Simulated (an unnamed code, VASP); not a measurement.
**AlP: VASP beside the unnamed code**

Wanted: the spread between two codes on one cell, functional and k mesh. Of the first pair: The cell is taken from a series of runs on this material, whose earlier steps may have relaxed, scaled, displaced or heated it; both programs get it as it stands.

Calculated with the unnamed code; plane waves, with VASP 6.6.1 beside it; PBE.

### 1. The structure

It takes space group F-43m (No. 216, cubic). The conventional cell has a = 5.507 Å, b = 5.507 Å, c = 5.507 Å, α = 90.00°, β = 90.00°, γ = 90.00°. Al has 4 P at 2.38 Å nearest. Nearest to P lie 4 Al at 2.38 Å. Farther neighbours are not listed.

### 2. The unnamed code: relaxation of cell and atoms, PBE, pair 1

The unnamed code runs on its PAW soft_1 files.

The relaxed volume is the usual yardstick between codes: in a stiff, nearly cubic crystal its relative difference is about their pressure difference at one cell divided by the bulk modulus.

The input, input.yaml:

```yaml
crystal:
  lattice:
    - [0.0, 2.7532603662, 2.7532603662]
    - [2.7532603662, 0.0, 2.7532603662]
    - [2.7532603662, 2.7532603662, 0.0]
  atoms:
    - { symbol: Al, position: [0.0, 0.0, 0.0] }
    - { symbol: P, position: [0.75, 0.75, 0.75] }
kpoints:
  mp_grid: { grid: [8, 8, 8] }
hamiltonian:
  xc: pbe
  pseudopotentials: { kind: paw, paw: { folder: soft_1 } }
scf:
  occupations: { method: fixed }
output:
  forces: true
  stress: true
  eigenvalues: true
relax:
  adjacent_minimum: "off"
  f_tol: 0.001
  max_steps: 60
  cell: { stress_tol: 0.01 }
```

On the command line:

```sh
$ dft run input.yaml --threads 4 --pin off --max-ram 10240MiB --backend cpu --events-out ev --progress --plain --runs-dir out
```

Numbers of over 12 decimals in the logs are rounded to 6 here.

What it wrote:

```text
Engine: dft, aarch64-unknown-linux-gnu
Pseudopotentials: kind: paw
Pseudopotential: Al, paw, valence charge 3, recommended cutoff 420 eV (normal), soft_1/Al.paw
Pseudopotential: P, paw, valence charge 5, recommended cutoff 420 eV (normal), soft_1/P.paw
Functional definition: PBE
  parameter kappa = 0.804
  parameter beta = 0.066725
  exchange = pbe_x(kappa = kappa, mu = beta*pi^2/3)
  correlation = pbe_c(beta = beta)
Crystal: 2 atoms, lattice volume = 41.742 Å³
Basis set: ecut = 420 eV, 869 PW (Γ), exchange–correlation on 54×54×54 points (8 copies of the dense FFT grid, shifted against one another)
Bands: 8, of which v1, the nominal top of the filled ones, is band 4 counted from 1 (3 counted from 0)
Symmetry: 24 space group operations
Space group: F-43m (ITA 216), of the structure as read, at distance tolerance 3.5e-5 Å
k-points: 29 of 512 (time reversal used)
Non-local potential: Al, projectors of the file, l = 0: 2, l = 1: 2, l = 2: 1
Non-local potential: P, projectors of the file, l = 0: 2, l = 1: 2, l = 2: 1
PAW form: soft (Blöchl's): semilocal exchange-correlation on the pseudo side does not see the compensation charge
PAW one-centre angular grid: Al, 110 points (default); XC on 64 Gauss nodes
PAW one-centre angular grid: P, 110 points (default); XC on 64 Gauss nodes
Initial density: superposition of atomic densities (chi_scale 0.1, normalization cell, long waves kept (reshape's long-wave potential 0.00 eV rms))
Initial wavefunctions: pseudopotential atomic-orbital guess
Functional: x = pbe(κ = 0.804, μ = 0.219515), c = pbe(β = 0.066725)
SCF iter   1: F=—  HF=-1294.710359 eV  |F-HF|=—  |Δ(HF+E_count)|=         —  Δρ=4.35e-2  dr2=1.04e0  ethr=3.10e-3  ⟨swp⟩=5.3  Hψ=1726  notcnv=0  defer=50
preconditioner: auto → none  [insulator: Δε(μ)=2.188 eV  Ē_g=10.096 eV  n_scr=8 (ndim 8)  ℏωp=16.3 eV  f_vac=0.000  ε∞_Penn≈3.6]
SCF iter   2: F=—  HF=-1294.459725 eV  |F-HF|=—  |Δ(HF+E_count)|=   2.51e-1  Δρ=1.86e-2  dr2=1.02e-1  ethr=3.10e-3  ⟨swp⟩=3.2  Hψ=669  notcnv=0  defer=48
SCF iter   3: F=—  HF=-1294.446072 eV  |F-HF|=—  |Δ(HF+E_count)|=   1.37e-2  Δρ=6.38e-3  dr2=1.38e-2  ethr=1.27e-3  ⟨swp⟩=1.8  Hψ=272  notcnv=0  defer=52
SCF iter   4: F=—  HF=-1294.444867 eV  |F-HF|=—  |Δ(HF+E_count)|=   1.20e-3  Δρ=4.75e-4  dr2=8.38e-5  ethr=1.72e-4  ⟨swp⟩=3.0  Hψ=368  notcnv=0  defer=52
SCF iter   5: F=—  HF=-1294.444934 eV  |F-HF|=—  |Δ(HF+E_count)|=   6.69e-5  Δρ=6.93e-5  dr2=1.49e-6  ethr=1.05e-6  ⟨swp⟩=2.0  Hψ=393  notcnv=0  defer=55
SCF iter   6: F=-1294.444935 eV  HF=-1294.444935 eV  |F-HF|=2.08e-9  |Δ(HF+E_count)|=   9.28e-7  Δρ=1.30e-5  dr2=5.77e-8  ethr=1.25e-9  ⟨swp⟩=9.7  Hψ=1967  notcnv=0
SCF 1 converged in 6 iterations: F = -1294.444935 eV  dr2 = 5.77e-8
  greatest PAW one-centre occupation: 0.773 electrons in one spin orbital (limit 2), on the P atom at site 1 (counted from 0), in its partial waves of l = 0
relax step   1: F+E_penalty+E_count = -1294.44493498 eV  Δ(F+E_penalty+E_count) = +0.000e0 eV  max|allowed force component| = 1.573e-16 eV/Å  Δτ_max = 0.0000 Å  P = +0.038 GPa  Ω = 41.742 Å³  (6 SCF iters, dr2 threshold 1.00e-7 eV, accepted)
[...]
relax step   2: F+E_penalty+E_count = -1294.44493587 eV  Δ(F+E_penalty+E_count) = -8.897e-7 eV  max|allowed force component| = 2.660e-17 eV/Å  Δτ_max = 0.0000 Å  P = +0.009 GPa  Ω = 41.756 Å³  energy of the carried Pulay correction = -1.221e-6 eV  (3 SCF iters, dr2 threshold 3.59e-9 eV, accepted)
[...]
relax step   3: F+E_penalty+E_count = -1294.44494080 eV  Δ(F+E_penalty+E_count) = -4.933e-6 eV  max|allowed force component| = 4.163e-17 eV/Å  Δτ_max = 0.0000 Å  P = +0.009 GPa  Ω = 41.756 Å³  stress off target by 8.91e-3 GPa  SCF on the basis re-selected at this cell (its energy is not comparable with the rows above)  (5 SCF iters)
basis re-selected at this cell: Δ(F+E_penalty+E_count) = -4.933e-6 eV, ΔP = +0.000 GPa vs the last step (what re-selecting the basis moved, of the pressure what is left beyond the Pulay correction that the steps carried, after the strain that the cell walked since its last selection, with what the two solves' SCF thresholds leave and, on support functions, any second-order correction that the steps lacked; it is no m [...]
SCF converged after 5 iterations
Free energy (F): -1294.444941 eV
Harris-Foulkes:  -1294.444941 eV  (|F-HF|=4.55e-13)
Internal energy: -1294.444941 eV  (E = F + TS)
E sigma→0 (E₀):  -1294.444941 eV
Fermi energy:    4.787688 eV
--- Per-component energies (eV) ---
  E_band       = 3.275061
  E_kinetic    = 91.408814
  E_local      = -80.299717  (includes V_loc(G=0)·N_el)
  E_nonlocal   = 42.418041
  E_hartree    = 25.560410
  E_xc         = -110.612201
  E_vxc        = -90.155387  (∫ρ·V_xc dr)
  E_paw        = -1027.669958  (= ΣΔE_a)
  E_vpaw       = -11.217511  (= ΣTr[D̂ρ^β])
  E_aug_tail   = -0.000002  (compensation charges beyond the density's cutoff)
  E_ewald      = -235.250328
  E_smearing   = -0.000000  (= −TS)
  E_closure    = 0.000000  (closes the sum)
  Σ components = -1294.444941   (vs F -1294.444941, Δ=0.00e0)
--- Forces (eV/Å), atoms counted from 1 ---
  atom   1  Al    -0.00000000    -0.00000000     0.00000000
  atom   2  P      0.00000000     0.00000000    -0.00000000
  max |Σ_I F_I| component: 4.39e-17 eV/Å
--- Stress (GPa, compression-positive) ---
        0.008907      -0.000000      -0.000000
       -0.000000       0.008907       0.000000
       -0.000000       0.000000       0.008907
  P = ⅓ Tr σ = 0.0089 GPa (0.089 kbar)
--- Band table (eV; the first three rows and the last of 29) ---
  k-point 0: bands = ["-6.5643", "4.7877", "4.7877", "4.7877", "7.8765", "9.3147", "9.3147", "9.3147"]
  k-point 1: bands = ["-6.3972", "3.5742", "4.6437", "4.6437", "8.3502", "9.5903", "9.5903", "9.7777"]
  k-point 2: bands = ["-5.9280", "1.6636", "4.3564", "4.3564", "8.0143", "9.8976", "9.8976", "11.5585"]
  k-point 28: bands = ["-4.2686", "-0.0604", "1.7166", "2.0645", "9.1038", "10.6006", "10.9092", "11.0789"]
--- Relaxed structure (2 steps of the walk, 2 accepted, 1 SCFs on fresh bases) ---
  F+E_penalty+E_count = -1294.44494080 eV   max|allowed force component| = 4.163e-17 eV/Å   (the final SCF, on the basis selected at the relaxed cell)
  cell:  # Å, volume = 41.7563 Å³
    - [0, 2.753579, 2.753579]
    - [2.753579, 0, 2.753579]
    - [2.753579, 2.753579, 0]
  atoms:
    - { symbol: Al, position: [0, 0, 0] }
    - { symbol: P, position: [0.750000, 0.750000, 0.750000] }
```

The job ended after 1.3 s (4 threads of Arm Neoverse V1, shared host; peak memory 0.3 GiB).

### 3. VASP: relaxation of cell and atoms, PBE, pair 1

The same cell, functional and mesh now go to VASP, with its own data sets.

Lines of VASP's logs that name or quote its potential files are left out.

The input, INCAR:

```
SYSTEM = AlP
PREC = Accurate
ENCUT = 500
EDIFF = 1E-07
NELM = 120
ISMEAR = 0
SIGMA = 0.01
LREAL = .FALSE.
ALGO = Normal
GGA = PE
NBANDS = 10
LORBIT = 11
LWAVE = .FALSE.
LCHARG = .FALSE.
ISIF = 3
IBRION = 2
NSW = 80
EDIFFG = -0.005
LASPH = .TRUE.
GGA_COMPAT = .FALSE.
NELMIN = 4
EFERMI = MIDGAP
```

The input, POSCAR:

```
AlP
1.0
    0.0000000000      2.7532600000      2.7532600000
    2.7532600000      0.0000000000      2.7532600000
    2.7532600000      2.7532600000      0.0000000000
Al P
1 1
Direct
    0.0000000000      0.0000000000      0.0000000000
    0.7500001816      0.7500001816      0.7500001816
```

The input, KPOINTS:

```
Automatic mesh
0
Gamma
8 8 8
0 0 0
```

Potentials, in the order of the species: Al and P (PBE family, release 64).

On the command line:

```sh
$ mpirun -np 1 vasp_std
```

What it wrote:

```text
[banner, memory and clock lines left out]
running    1 mpi-ranks, on    1 nodes
 distrk:  each k-point on    1 cores,    1 groups
 distr:  one band on    1 cores,    1 groups

 POSCAR found type information on POSCAR AlP
 POSCAR found :  2 types and       2 ions
 LDA part: xc-table for (Slater+PW92), standard interpolation
 POSCAR, INCAR and KPOINTS ok, starting setup
 FFT: planning ... GRIDC
 FFT: planning ... GRID_SOFT
 FFT: planning ... GRID
 WAVECAR not read
 entering main loop
       N       E                     dE             d eps       ncg     rms          rms(c)
DAV:   1     0.115025866754E+02    0.11503E+02   -0.30530E+03   580   0.586E+02
DAV:   2    -0.983793373348E+01   -0.21341E+02   -0.20082E+02   784   0.887E+01
DAV:   3    -0.107112111389E+02   -0.87328E+00   -0.87132E+00   744   0.181E+01
DAV:   4    -0.107185049735E+02   -0.72938E-02   -0.72927E-02   722   0.190E+00
DAV:   5    -0.107186082887E+02   -0.10332E-03   -0.10331E-03   718   0.215E-01    0.441E+00
DAV:   6    -0.104162933962E+02    0.30231E+00   -0.65597E-01   620   0.320E+00    0.280E+00
DAV:   7    -0.103762247363E+02    0.40069E-01   -0.21653E-01   720   0.202E+00    0.142E+00
DAV:   8    -0.103766601229E+02   -0.43539E-03   -0.15283E-02   662   0.648E-01    0.237E-01
DAV:   9    -0.103765946363E+02    0.65487E-04   -0.70620E-04   650   0.157E-01    0.996E-02
DAV:  10    -0.103767697137E+02   -0.17508E-03   -0.27970E-04   646   0.953E-02    0.158E-02
DAV:  11    -0.103767709039E+02   -0.11902E-05   -0.30492E-05   780   0.248E-02    0.897E-03
DAV:  12    -0.103767716450E+02   -0.74113E-06   -0.14496E-06   648   0.801E-03    0.471E-03
DAV:  13    -0.103767720079E+02   -0.36287E-06   -0.71482E-07   640   0.413E-03    0.190E-03
DAV:  14    -0.103767719668E+02    0.41078E-07   -0.21138E-08   324   0.888E-04
   1 F= -.10376772E+02 E0= -.10376772E+02  d E =-.103768E+02
 curvature:   0.00 expect dE= 0.000E+00 dE for cont linesearch  0.000E+00
 trial: gam= 0.00000 g(F)=  0.361E-40 g(S)=  0.802E-05 ort = 0.000E+00 (trialstep = 0.100E+01)
 search vector abs. value=  0.802E-05
 bond charge predicted
       N       E                     dE             d eps       ncg     rms          rms(c)
DAV:   1    -0.103767803798E+02   -0.83719E-05   -0.16974E-04   624   0.643E-02    0.150E-02
DAV:   2    -0.103767746848E+02    0.56950E-05   -0.13308E-05   630   0.169E-02    0.843E-03
DAV:   3    -0.103767738542E+02    0.83058E-06   -0.43403E-06   688   0.920E-03    0.246E-03
DAV:   4    -0.103767739690E+02   -0.11478E-06   -0.12366E-07   338   0.212E-03    0.184E-03
DAV:   5    -0.103767741608E+02   -0.19185E-06   -0.41597E-08   302   0.118E-03    0.670E-04
DAV:   6    -0.103767741894E+02   -0.28541E-07   -0.47271E-09   302   0.528E-04
   2 F= -.10376774E+02 E0= -.10376774E+02  d E =-.222254E-05
 trial-energy change:   -0.000002  1 .order   -0.000002   -0.000008    0.000005
 step:   0.6873(harm=  0.6272)  dis= 0.00000  next Energy=   -10.376775 (dE=-0.295E-05)
 reached required accuracy - stopping structural energy minimisation
```

Hardware: 1 MPI rank of Intel Xeon Platinum 8375C at 2.90GHz (Ice Lake), shared host.

Parts of OUTCAR (step 3):

```text
ion  position               nearest neighbor table
   1  0.000  0.000  0.000-   2 2.38   2 2.38   2 2.38   2 2.38
   2  0.750  0.750  0.750-   1 2.38   1 2.38   1 2.38   1 2.38

  LATTYP: Found a face centered cubic cell.
 ALAT       =     5.5065200000

 Subroutine GETGRP returns: Found 24 space group operations
 (whereof 24 operations were pure point group operations)

The static configuration has the point symmetry T_d .

 Found     29 irreducible k-points:

   k-points           NKPTS =     29   k-points in BZ     NKDIM =     29   number of bands    NBANDS=     10

   dimension x,y,z NGX =    28 NGY =   28 NGZ =   28
   dimension x,y,z NGXF=    56 NGYF=   56 NGZF=   56

   ENCUT  =  500.0 eV  36.75 Ry    6.06 a.u.   7.10  7.10  7.10*2*pi/ulx,y,z

   NELECT =       8.0000    total number of electrons

 k-points in reciprocal lattice and weights: Automatic mesh
   0.00000000  0.00000000  0.00000000       0.002
   0.12500000  0.00000000  0.00000000       0.016
   0.25000000  0.00000000  0.00000000       0.016
   0.37500000  0.00000000  0.00000000       0.016
   0.50000000  0.00000000  0.00000000       0.008
   0.12500000  0.12500000  0.00000000       0.012
   0.25000000  0.12500000  0.00000000       0.047
   0.37500000  0.12500000  0.00000000       0.047
   0.50000000  0.12500000  0.00000000       0.047
[...]
-0.37500000  0.50000000  0.12500000       0.023
  -0.25000000  0.50000000  0.25000000       0.012

 average (electrostatic) potential at core
       1 -75.3223       2 -82.8090

 E-fermi :   5.1706

 k-point     1 :       0.0000    0.0000    0.0000
  band No.  band energies     occupation
      1      -7.0085      2.00000
      2       4.3569      2.00000
      3       4.3569      2.00000
      4       4.3569      2.00000
      5       7.4524      0.00000
      6       8.8837      0.00000
      7       8.8837      0.00000
      8       8.8837      0.00000
      9      13.1633      0.00000
    ...

 k-point     2 :       0.1250    0.0000    0.0000
  band No.  band energies     occupation
      1      -6.8410      2.00000
      2       3.1415      2.00000
      3       4.2121      2.00000
      4       4.2122      2.00000
      5       7.9227      0.00000
      6       9.1607      0.00000
      7       9.1607      0.00000
      8       9.3510      0.00000
      9      12.6842      0.00000
    ...

 k-point     3 :       0.2500    0.0000    0.0000
  band No.  band energies     occupation
      1      -6.3707      2.00000
      2       1.2275      2.00000
      3       3.9237      2.00000
      4       3.9237      2.00000
      5       7.5845      0.00000
      6       9.4706      0.00000
      7       9.4706      0.00000
      8      11.1354      0.00000
      9      12.6547      0.00000
    ...

  Total        0.0062587      0.0062587      0.0062587     -0.0000000     -0.0000000      0.0000000
  in kB        0.2404127      0.2404127      0.2404127     -0.0000000     -0.0000000      0.0000000
  external PRESSURE =       0.2404127 kB  Pullay stress =       0.0000000 kB

  energy-cutoff  :      500.00
  volume of cell :       41.71
      direct lattice vectors                 reciprocal lattice vectors
    -0.000000000  2.752560816  2.752560816    -0.181649029  0.181649029  0.181649029
     2.752560816  0.000000000  2.752560816     0.181649029 -0.181649029  0.181649029
     2.752560816  2.752560816  0.000000000     0.181649029  0.181649029 -0.181649029

 POSITION                                       TOTAL-FORCE (eV/Angst)
 -----------------------------------------------------------------------------------
      5.50512      5.50512      5.50512        -0.000000     -0.000000     -0.000000
      4.12884      4.12884      4.12884         0.000000      0.000000      0.000000
 -----------------------------------------------------------------------------------
    total drift:                               -0.000247     -0.000247     -0.000247

  FREE ENERGIE OF THE ION-ELECTRON SYSTEM (eV)
  ---------------------------------------------------
  free  energy   TOTEN  =       -10.3767741894 eV

  energy  without entropy=      -10.3767741894  energy(sigma->0) =      -10.37677419

 reached required accuracy - stopping structural energy minimisation

 total charge
# of ion       s       p       d       tot
------------------------------------------
    1        0.394   0.375   0.000   0.769
    2        1.010   1.581   0.000   2.591
--------------------------------------------------
tot          1.404   1.956   0.000   3.360

[... 3 further parts left out ...]
```

CONTCAR:

```
AlP
   1.00000000000000
    -0.0000000000000000    2.7525608164554076    2.7525608164554076
     2.7525608164554076    0.0000000000000000    2.7525608164554076
     2.7525608164554076    2.7525608164554076    0.0000000000000000
  Al              P
     1     1
Direct
     1.0000000000000000    1.0000000000000000    1.0000000000000000
     0.7500001816000008    0.7500001816000008    0.7500001816000008
```

### 4. Differences

Known differences besides the potentials themselves: fixed occupations in the unnamed code, narrow Gaussian smearing in VASP; the cutoff is 420 eV in the unnamed code and 500 eV in VASP; the unnamed code adds a Pulay correction to the stress that steers its cell, VASP none. Total energies have different zeros and are not compared.

Compared:

```csv
quantity,unnamed code,VASP,difference
volume (Å³),41.76,41.71,+0.11 %
"edge a after relaxation, in the typed setting (Å)",3.894,3.893,+0.04 %
```

### 5. VASP: relaxation of cell and atoms, PBE, pair 2

The relaxed volume is the usual yardstick between codes: in a stiff, nearly cubic crystal its relative difference is about their pressure difference at one cell divided by the bulk modulus.

INCAR is that of step 3.

The input, POSCAR:

```
AlP
1.0
    0.0000000000      2.7535790000      2.7535790000
    2.7535790000      0.0000000000      2.7535790000
    2.7535790000      2.7535790000      0.0000000000
Al P
1 1
Direct
    0.0000000000      0.0000000000      0.0000000000
    0.7499999092      0.7499999092      0.7499999092
```

The input, KPOINTS:

```
Automatic mesh
0
Gamma
12 12 12
0 0 0
```

On the command line:

```sh
$ mpirun -np 1 vasp_std
```

What it wrote:

```text
[... set-up lines as in an earlier step ...]
 entering main loop
       N       E                     dE             d eps       ncg     rms          rms(c)
DAV:   1     0.119643697364E+02    0.11964E+02   -0.30053E+03  1448   0.584E+02
DAV:   2    -0.985131641042E+01   -0.21816E+02   -0.20612E+02  1990   0.928E+01
DAV:   3    -0.107115552891E+02   -0.86024E+00   -0.85867E+00  1864   0.182E+01
DAV:   4    -0.107188443916E+02   -0.72891E-02   -0.72882E-02  1718   0.195E+00
[...]
DAV:  12    -0.103776970089E+02   -0.70037E-06   -0.14130E-06  1598   0.788E-03    0.461E-03
DAV:  13    -0.103776973877E+02   -0.37879E-06   -0.68704E-07  1604   0.412E-03    0.194E-03
DAV:  14    -0.103776973460E+02    0.41707E-07   -0.19740E-08   810   0.858E-04
   1 F= -.10377697E+02 E0= -.10377697E+02  d E =-.103777E+02
[...]
N       E                     dE             d eps       ncg     rms          rms(c)
DAV:   1    -0.103777246602E+02   -0.27273E-04   -0.54471E-04  1520   0.115E-01    0.265E-02
[...]
DAV:   4    -0.103777034844E+02   -0.10481E-06   -0.41908E-07  1542   0.378E-03    0.352E-03
DAV:   5    -0.103777037557E+02   -0.27129E-06   -0.11366E-07   790   0.175E-03    0.113E-03
DAV:   6    -0.103777038256E+02   -0.69879E-07   -0.13651E-08   732   0.816E-04
   2 F= -.10377704E+02 E0= -.10377704E+02  d E =-.647963E-05
 trial-energy change:   -0.000006  1 .order   -0.000005   -0.000026    0.000015
 step:   0.6687(harm=  0.6325)  dis= 0.00000  next Energy=   -10.377706 (dE=-0.891E-05)
[...]
N       E                     dE             d eps       ncg     rms          rms(c)
DAV:   1    -0.103777090239E+02   -0.52681E-05   -0.59934E-05  1520   0.382E-02    0.867E-03
DAV:   2    -0.103777069999E+02    0.20239E-05   -0.46769E-06  1562   0.100E-02    0.490E-03
DAV:   3    -0.103777064171E+02    0.58280E-06   -0.15143E-06  1638   0.544E-03    0.147E-03
DAV:   4    -0.103777062801E+02    0.13703E-06   -0.43124E-08   734   0.125E-03    0.111E-03
DAV:   5    -0.103777061331E+02    0.14700E-06   -0.14781E-08   732   0.704E-04    0.400E-04
DAV:   6    -0.103777061168E+02    0.16313E-07   -0.16849E-09   732   0.315E-04
   3 F= -.10377706E+02 E0= -.10377706E+02  d E =-.877083E-05
[...]
reached required accuracy - stopping structural energy minimisation
```

Hardware: 1 MPI rank of Intel Xeon Platinum 8375C at 2.90GHz (Ice Lake), shared host.

Parts of OUTCAR (step 5):

```text
  Total        0.0011548      0.0011548      0.0011548     -0.0000000     -0.0000000      0.0000000
  in kB        0.0443498      0.0443498      0.0443498     -0.0000000     -0.0000000      0.0000000
  external PRESSURE =       0.0443498 kB  Pullay stress =       0.0000000 kB

 POSITION                                       TOTAL-FORCE (eV/Angst)
 -----------------------------------------------------------------------------------
      0.00000      0.00000      0.00000        -0.000000     -0.000000     -0.000000
      4.12911      4.12911      4.12911         0.000000      0.000000      0.000000
 -----------------------------------------------------------------------------------
    total drift:                                0.000123      0.000123      0.000123

  FREE ENERGIE OF THE ION-ELECTRON SYSTEM (eV)
  ---------------------------------------------------
  free  energy   TOTEN  =       -10.3777061168 eV

  energy  without entropy=      -10.3777061168  energy(sigma->0) =      -10.37770612

[... 1 part as in an earlier step ...]

[... 3 further parts left out ...]
[key lines of the parts left out:]
E-fermi :   5.1685
```

(Continued in part 2 of 2.)

[Lines on the potential files, build, host, timing and source positions are cut from VASP's logs without a mark.]

[Logs are printed without paths, hosts, clocks, repeated set-up lines and the standing remarks that a program may print on its own settings, such as how far it seeks lower states.]

[Hosts, paths, dates, database ids (printed as entryN), source tags and the programs' standing remarks are cut or masked in the printed files.]

[VASP runs that did not converge can be left out without a line of their own.]
